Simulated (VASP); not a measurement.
# Ti3In (Pm-3m) in VASP: further runs

The runs below take Ti3In through single point, relaxation of cell and atoms, with r2SCAN.

Program: VASP 6.6.1. These are calculated values, not measurements. Logs are shortened: lines on timing, memory, paths and dates and some standing lists are left out, and cuts for length are marked.

## (1) The crystal as given

Symmetry: Pm-3m, No. 221, cubic system. The conventional cell has a = 4.154 Å, b = 4.154 Å, c = 4.154 Å, α = 90.00°, β = 90.00°, γ = 90.00°. Around Ti (site symmetry 4/mmm) lie 8 Ti at 2.94 Å and 4 In at 2.94 Å. In (site symmetry m-3m) has 12 Ti at 2.94 Å as nearest neighbours.

The cell comes from a database or a generator and needn't be the stable form of this composition.

## (2) Single point, r2SCAN

POSCAR reads:

```
Ti3In
1.0
    4.1536275558      0.0000000000      0.0000000000
    0.0000000000      4.1536275558      0.0000000000
    0.0000000000      0.0000000000      4.1536275558
Ti In
3 1
Direct
    0.0000000000      0.5000000000      0.5000000000
    0.5000000000      0.0000000000      0.5000000000
    0.5000000000      0.5000000000      0.0000000000
    0.0000000000      0.0000000000      0.0000000000
```

INCAR.step1 reads:

```
PREC     = Accurate       # precision mode
ENCUT    = 520            # plane-wave cutoff, eV
ISMEAR   = 1              # smearing method
SIGMA    = 0.15           # smearing width, eV
LREAL    = False          # projectors in reciprocal space
LASPH    = True           # aspherical terms in the spheres
NELM     = 100            # most SCF steps
NBANDS   = 32             # bands
GGA      = PE             # functional
ALGO     = Normal         # electronic algorithm
EDIFF    = 1E-4           # SCF threshold, eV
LWAVE    = True           # write WAVECAR
LCHARG   = False          # write CHGCAR
```

INCAR.step2 reads:

```
PREC     = Accurate       # precision mode
ENCUT    = 520            # plane-wave cutoff, eV
EDIFF    = 1E-7           # SCF threshold, eV
ISMEAR   = 1              # smearing method
SIGMA    = 0.15           # smearing width, eV
LREAL    = False          # projectors in reciprocal space
LASPH    = True           # aspherical terms in the spheres
NELM     = 100            # most SCF steps
ALGO     = Normal         # electronic algorithm
ISIF     = 2              # what is computed and relaxed
LWAVE    = False          # write WAVECAR
LCHARG   = True           # write CHGCAR
METAGGA  = R2SCAN         # meta-GGA
LMIXTAU  = True         
LELF     = True           # ELF
LVHAR    = True         
NBANDS   = 32             # bands
ISTART   = 1
```

KPOINTS reads:

```
Automatic mesh
0
Gamma
  5 5 5
```

Potentials or basis: VASP PAW PBE potentials, release 64 (Ti_sv, In_d).

Launch:

```bash
cat potpaw_PBE.64/Ti_sv/POTCAR potpaw_PBE.64/In_d/POTCAR > POTCAR
cp INCAR.step1 INCAR
mpirun -np 1 vasp_std > vasp.out
cp INCAR.step2 INCAR
mpirun -np 1 vasp_std > vasp.out
```

OUTCAR:

```text
PREC = Accurate
   ENCUT = 520
   EDIFF = 1E-7
   ISMEAR = 1
   LREAL = False
   LASPH = True
   NELM = 100
   ISIF = 2
   METAGGA = R2SCAN
   ISTART = 1

 ion  position               nearest neighbor table
   1  0.000  0.500  0.500-   4 2.94   4 2.94   4 2.94   4 2.94
   2  0.500  0.000  0.500-   4 2.94   4 2.94   4 2.94   4 2.94
   3  0.500  0.500  0.000-   4 2.94   4 2.94   4 2.94   4 2.94
   4  0.000  0.000  0.000-   1 2.94   2 2.94   3 2.94   1 2.94   2 2.94   1 2.94   3 2.94   1 2.94
                             2 2.94   3 2.94   2 2.94   3 2.94

  LATTYP: Found a simple cubic cell.
 ALAT       =     4.1536275558

  Lattice vectors:

 A1 = (   4.1536275558,   0.0000000000,   0.0000000000)
 A2 = (   0.0000000000,   4.1536275558,   0.0000000000)
 A3 = (   0.0000000000,   0.0000000000,   4.1536275558)

Analysis of symmetry for initial positions (statically):
=====================================================================
 Subroutine PRICEL returns:
 Original cell was already a primitive cell.

 Routine SETGRP: Setting up the symmetry group for a
 simple cubic supercell.

 Subroutine GETGRP returns: Found 48 space group operations
 (whereof 48 operations were pure point group operations)
 out of a pool of 48 trial point group operations.

The static configuration has the point symmetry O_h .

Analysis of symmetry for dynamics (positions and initial velocities):
=====================================================================
 Subroutine PRICEL returns:
 Original cell was already a primitive cell.

 Routine SETGRP: Setting up the symmetry group for a
 simple cubic supercell.

 Subroutine GETGRP returns: Found 48 space group operations
 (whereof 48 operations were pure point group operations)
 out of a pool of 48 trial point group operations.

The dynamic configuration has the point symmetry O_h .

 Subroutine INISYM returns: Found 48 space group operations
 (whereof 48 operations are pure point group operations),
 and found     1 'primitive' translations

----------------------------------------------------------------------------------------

                                     Primitive cell

  volume of cell :      71.6610

  direct lattice vectors                    reciprocal lattice vectors
     4.153627556  0.000000000  0.000000000     0.240753410  0.000000000  0.000000000
     0.000000000  4.153627556  0.000000000     0.000000000  0.240753410  0.000000000
     0.000000000  0.000000000  4.153627556     0.000000000  0.000000000  0.240753410

  length of vectors
     4.153627556  4.153627556  4.153627556     0.240753410  0.240753410  0.240753410

  position of ions in fractional coordinates (direct lattice)
     0.000000000  0.500000000  0.500000000
     0.500000000  0.000000000  0.500000000
     0.500000000  0.500000000  0.000000000
     0.000000000  0.000000000  0.000000000

  ion indices of the primitive-cell ions
   primitive index   ion index
                 1           1
                 2           2
                 3           3
                 4           4

----------------------------------------------------------------------------------------

 KPOINTS: Automatic mesh

Automatic generation of k-mesh.
 Grid dimensions read from file:
 generate k-points for:    5    5    5

 Generating k-lattice:

  Cartesian coordinates                     Fractional coordinates (reciprocal lattice)
     0.048150682  0.000000000  0.000000000     0.200000000  0.000000000  0.000000000
     0.000000000  0.048150682  0.000000000     0.000000000  0.200000000  0.000000000
     0.000000000  0.000000000  0.048150682     0.000000000  0.000000000  0.200000000

  Length of vectors
     0.048150682  0.048150682  0.048150682

  Shift w.r.t. Gamma in fractional coordinates (k-lattice)
     0.000000000  0.000000000  0.000000000

 Subroutine IBZKPT returns following result:
 ===========================================

 Found     10 irreducible k-points:

 Following reciprocal coordinates:
            Coordinates               Weight
  0.000000  0.000000  0.000000      1.000000
  0.200000  0.000000  0.000000      6.000000
  0.400000  0.000000  0.000000      6.000000
  0.200000  0.200000  0.000000     12.000000
  0.400000  0.200000  0.000000     24.000000
  0.400000  0.400000  0.000000     12.000000
  0.200000  0.200000  0.200000      8.000000
  0.400000  0.200000  0.200000     24.000000
  0.400000  0.400000  0.200000     24.000000
  0.400000  0.400000  0.400000      8.000000
   k-points           NKPTS =     10   k-points in BZ     NKDIM =     10   number of bands    NBANDS=     32
   number of dos      NEDOS =    301   number of ions     NIONS =      4
   total plane-waves  NPLWV =  32768
   dimension x,y,z NGX =    32 NGY =   32 NGZ =   32
   dimension x,y,z NGXF=    64 NGYF=   64 NGZF=   64
   ions per type =               3   1
   NGX,Y,Z   is equivalent  to a cutoff of  12.81, 12.81, 12.81 a.u.
   NGXF,Y,Z  is equivalent  to a cutoff of  25.62, 25.62, 25.62 a.u.
 SYSTEM =  unknown system
   PREC   = accura    normal or accurate (medium, high low for compatibility)
   ISTART =      1    job   : 0-new  1-cont  2-samecut
   ICHARG =      0    charge: 1-file 2-atom 10-const
   ISPIN  =      1    spin polarized calculation?
   LNONCOLLINEAR =      F non collinear calculations
   LSORBIT =      F    spin-orbit coupling
   LASPH  =      T    aspherical Exc in radial PAW
   ENCUT  =  520.0 eV  38.22 Ry    6.18 a.u.   7.72  7.72  7.72*2*pi/ulx,y,z
   NELM   =    100;   NELMIN=  2; NELMDL=  0     # of ELM steps
   EDIFF  = 0.1E-06   stopping-criterion for ELM
   LREAL  =      F    real-space projection
   EDIFFG = 0.1E-05   stopping-criterion for IOM
   NSW    =      0    number of steps for IOM
   IBRION =     -1    ionic relax: 0-MD 1-quasi-New 2-CG
   NFREE  =      0    steps in history (QN), initial steepest desc. (CG)
   ISIF   =      2    stress and relaxation
   ISYM   =      2    0-nonsym 1-usesym 2-fastsym
   POTIM  = 0.5000    time-step for ionic-motion
   TEBEG  =    0.0;   TEEND  =   0.0 temperature during run
   PSTRESS=    0.0 pullay stress
   NELECT =      49.0000    total number of electrons
   NUPDOWN=      -1.0000    fix difference up-down
   EMIN   =  10.00;   EMAX   =-10.00  energy-range for DOS
   EFERMI =   0.00;   METHOD = LEGACY
   ISMEAR =     1;   SIGMA  =   0.15  broadening in eV -4-tet -1-fermi 0-gaus
   EFERMI_NEDOS =   21; number of points for ismear=-14 and -15
   IALGO  =     38    algorithm
   IMIX   =      4    mixing-type and parameters
     AMIX     =   0.40;   BMIX     =  1.00
     AMIX_MAG =   1.60;   BMIX_MAG =  1.00
  volume/ion in A,a.u.               =      17.92       120.90
  Fermi-wavevector in a.u.,A,eV,Ry     =   1.442268  2.725491 28.301982  2.080137
  Thomas-Fermi vector in A             =   2.560807
   LORBIT       =      0    0 simple, 1 ext, 2 COOP (PROOUT), +10 PAW based schemes
   METAGGA = R2SCAN    functional components
   LHFCALC =     F    Hartree Fock is set to
   AEXX    =    0.0000 exact exchange contribution
   IVDW    =     0    specifies the selected vdW correction
   LEPSILON=     F    determine dielectric tensor
   LRPA    =     F    only Hartree local field effects (RPA)
 non-spin polarized calculation
 Methfessel and Paxton  Order N= 1 SIGMA  =   0.15
  energy-cutoff  :      520.00
  volume of cell :       71.66
 maximum number of plane-waves:      1947
 NGX is ok and might be reduce to    32
   NGX = 15   NGY = 15   NGZ = 15

 number of electron      48.9999986 magnetization

 Free energy of the ion-electron system (eV)
  ---------------------------------------------------
  ext. energy  EPLUGINS =         0.00000000
  ---------------------------------------------------
  free energy    TOTEN  =       -62.12201898 eV

  energy without entropy =      -62.12725030  energy(sigma->0) =      -62.12376275

 E-fermi :   9.0280     XC(G=0): -12.5182

 val. band max:        9.0164571998   @ k =   0.4000   0.4000   0.4000
 cond. band min:       9.0894392162   @ k =   0.4000   0.2000   0.2000
 fundamental gap:      0.0729820164
 Fermi energy:         9.0280453977

 k-point     1 :       0.0000    0.0000    0.0000
  band No.  band energies     occupation
      1     -50.1802      2.00000
      2     -50.0665      2.00000
      3     -50.0665      2.00000
      4     -25.5567      2.00000
      5     -25.5567      2.00000
      6     -25.5567      2.00000
[... 24 lines left out ...]
     31      12.0945      0.00000
     32      12.0945      0.00000

 k-point     2 :       0.2000    0.0000    0.0000
  band No.  band energies     occupation
      1     -50.1706      2.00000
      2     -50.0760      2.00000
      3     -50.0664      2.00000
      4     -25.5351      2.00000
      5     -25.5351      2.00000
      6     -25.5280      2.00000
[... 24 lines left out ...]
     31      11.7615     -0.00000
     32      12.0231     -0.00000

 k-point     3 :       0.4000    0.0000    0.0000
  band No.  band energies     occupation
      1     -50.1483      2.00000
      2     -50.0981      2.00000
      3     -50.0662      2.00000
      4     -25.4882      2.00000
      5     -25.4882      2.00000
      6     -25.4665      2.00000
[... 24 lines left out ...]
     31      10.9794     -0.00000
     32      11.2590     -0.00000

 k-point     4 :       0.2000    0.2000    0.0000
  band No.  band energies     occupation
      1     -50.1617      2.00000
      2     -50.0794      2.00000
      3     -50.0715      2.00000
      4     -25.5510      2.00000
      5     -25.5136      2.00000
      6     -25.4802      2.00000
[... 164 lines left out ...]
     31      11.0833     -0.00000
     32      11.5681     -0.00000

 k-point     9 :       0.4000    0.4000    0.2000
  band No.  band energies     occupation
      1     -50.1191      2.00000
      2     -50.1001      2.00000
      3     -50.0920      2.00000
      4     -25.5811      2.00000
      5     -25.5290      2.00000
      6     -25.5097      2.00000
[... 24 lines left out ...]
     31      11.2196     -0.00000
     32      11.2381     -0.00000

 k-point    10 :       0.4000    0.4000    0.4000
  band No.  band energies     occupation
      1     -50.1108      2.00000
      2     -50.0999      2.00000
      3     -50.0999      2.00000
      4     -25.5864      2.00000
      5     -25.5738      2.00000
      6     -25.5738      2.00000
[... 24 lines left out ...]
     31      11.2581     -0.00000
     32      11.2875     -0.00000

------------------------ aborting loop because EDIFF is reached ----------------------------------------

  FORCE on cell =-STRESS in cart. coord.  units (eV):
  Direction    XX          YY          ZZ          XY          YZ          ZX
  --------------------------------------------------------------------------------------
  -------------------------------------------------------------------------------------
  Total        0.1782498      0.1782498      0.1782498     -0.0000000     -0.0000000      0.0000000
  in kB        3.9852628      3.9852628      3.9852628     -0.0000000     -0.0000000      0.0000000
  external PRESSURE =       3.9852628 kB  Pullay stress =       0.0000000 kB

 VOLUME and BASIS-vectors are now :
 -----------------------------------------------------------------------------
  energy-cutoff  :      520.00
  volume of cell :       71.66
      direct lattice vectors                 reciprocal lattice vectors
     4.153627556  0.000000000  0.000000000     0.240753410  0.000000000  0.000000000
     0.000000000  4.153627556  0.000000000     0.000000000  0.240753410  0.000000000
     0.000000000  0.000000000  4.153627556     0.000000000  0.000000000  0.240753410

 POSITION                                       TOTAL-FORCE (eV/Angst)
 -----------------------------------------------------------------------------------
      0.00000      2.07681      2.07681         0.000000      0.000000      0.000000
      2.07681      0.00000      2.07681         0.000000      0.000000      0.000000
      2.07681      2.07681      0.00000         0.000000      0.000000      0.000000
      0.00000      0.00000      0.00000         0.000000      0.000000      0.000000
 -----------------------------------------------------------------------------------
    total drift:                                0.000000     -0.000000     -0.000000

  FREE ENERGIE OF THE ION-ELECTRON SYSTEM (eV)
  ---------------------------------------------------
  free  energy   TOTEN  =       -62.1220189790 eV

  energy  without entropy=      -62.1272503014  energy(sigma->0) =      -62.12376275
```

Wall time 65 s (1 thread of AMD EPYC 9R45 (Zen 5), shared host); peak memory 0.16 GiB.

Results:

| Item | Value |
| --- | --- |
| Free energy | -62.1220 eV |
| Pressure | 0.4 GPa |
| Band gap on the k mesh | none (metal or under the smearing width) |

Caveat: the PAW data sets were made with another functional, which shifts forces and pressure a little.

[end of part 1 of 2]
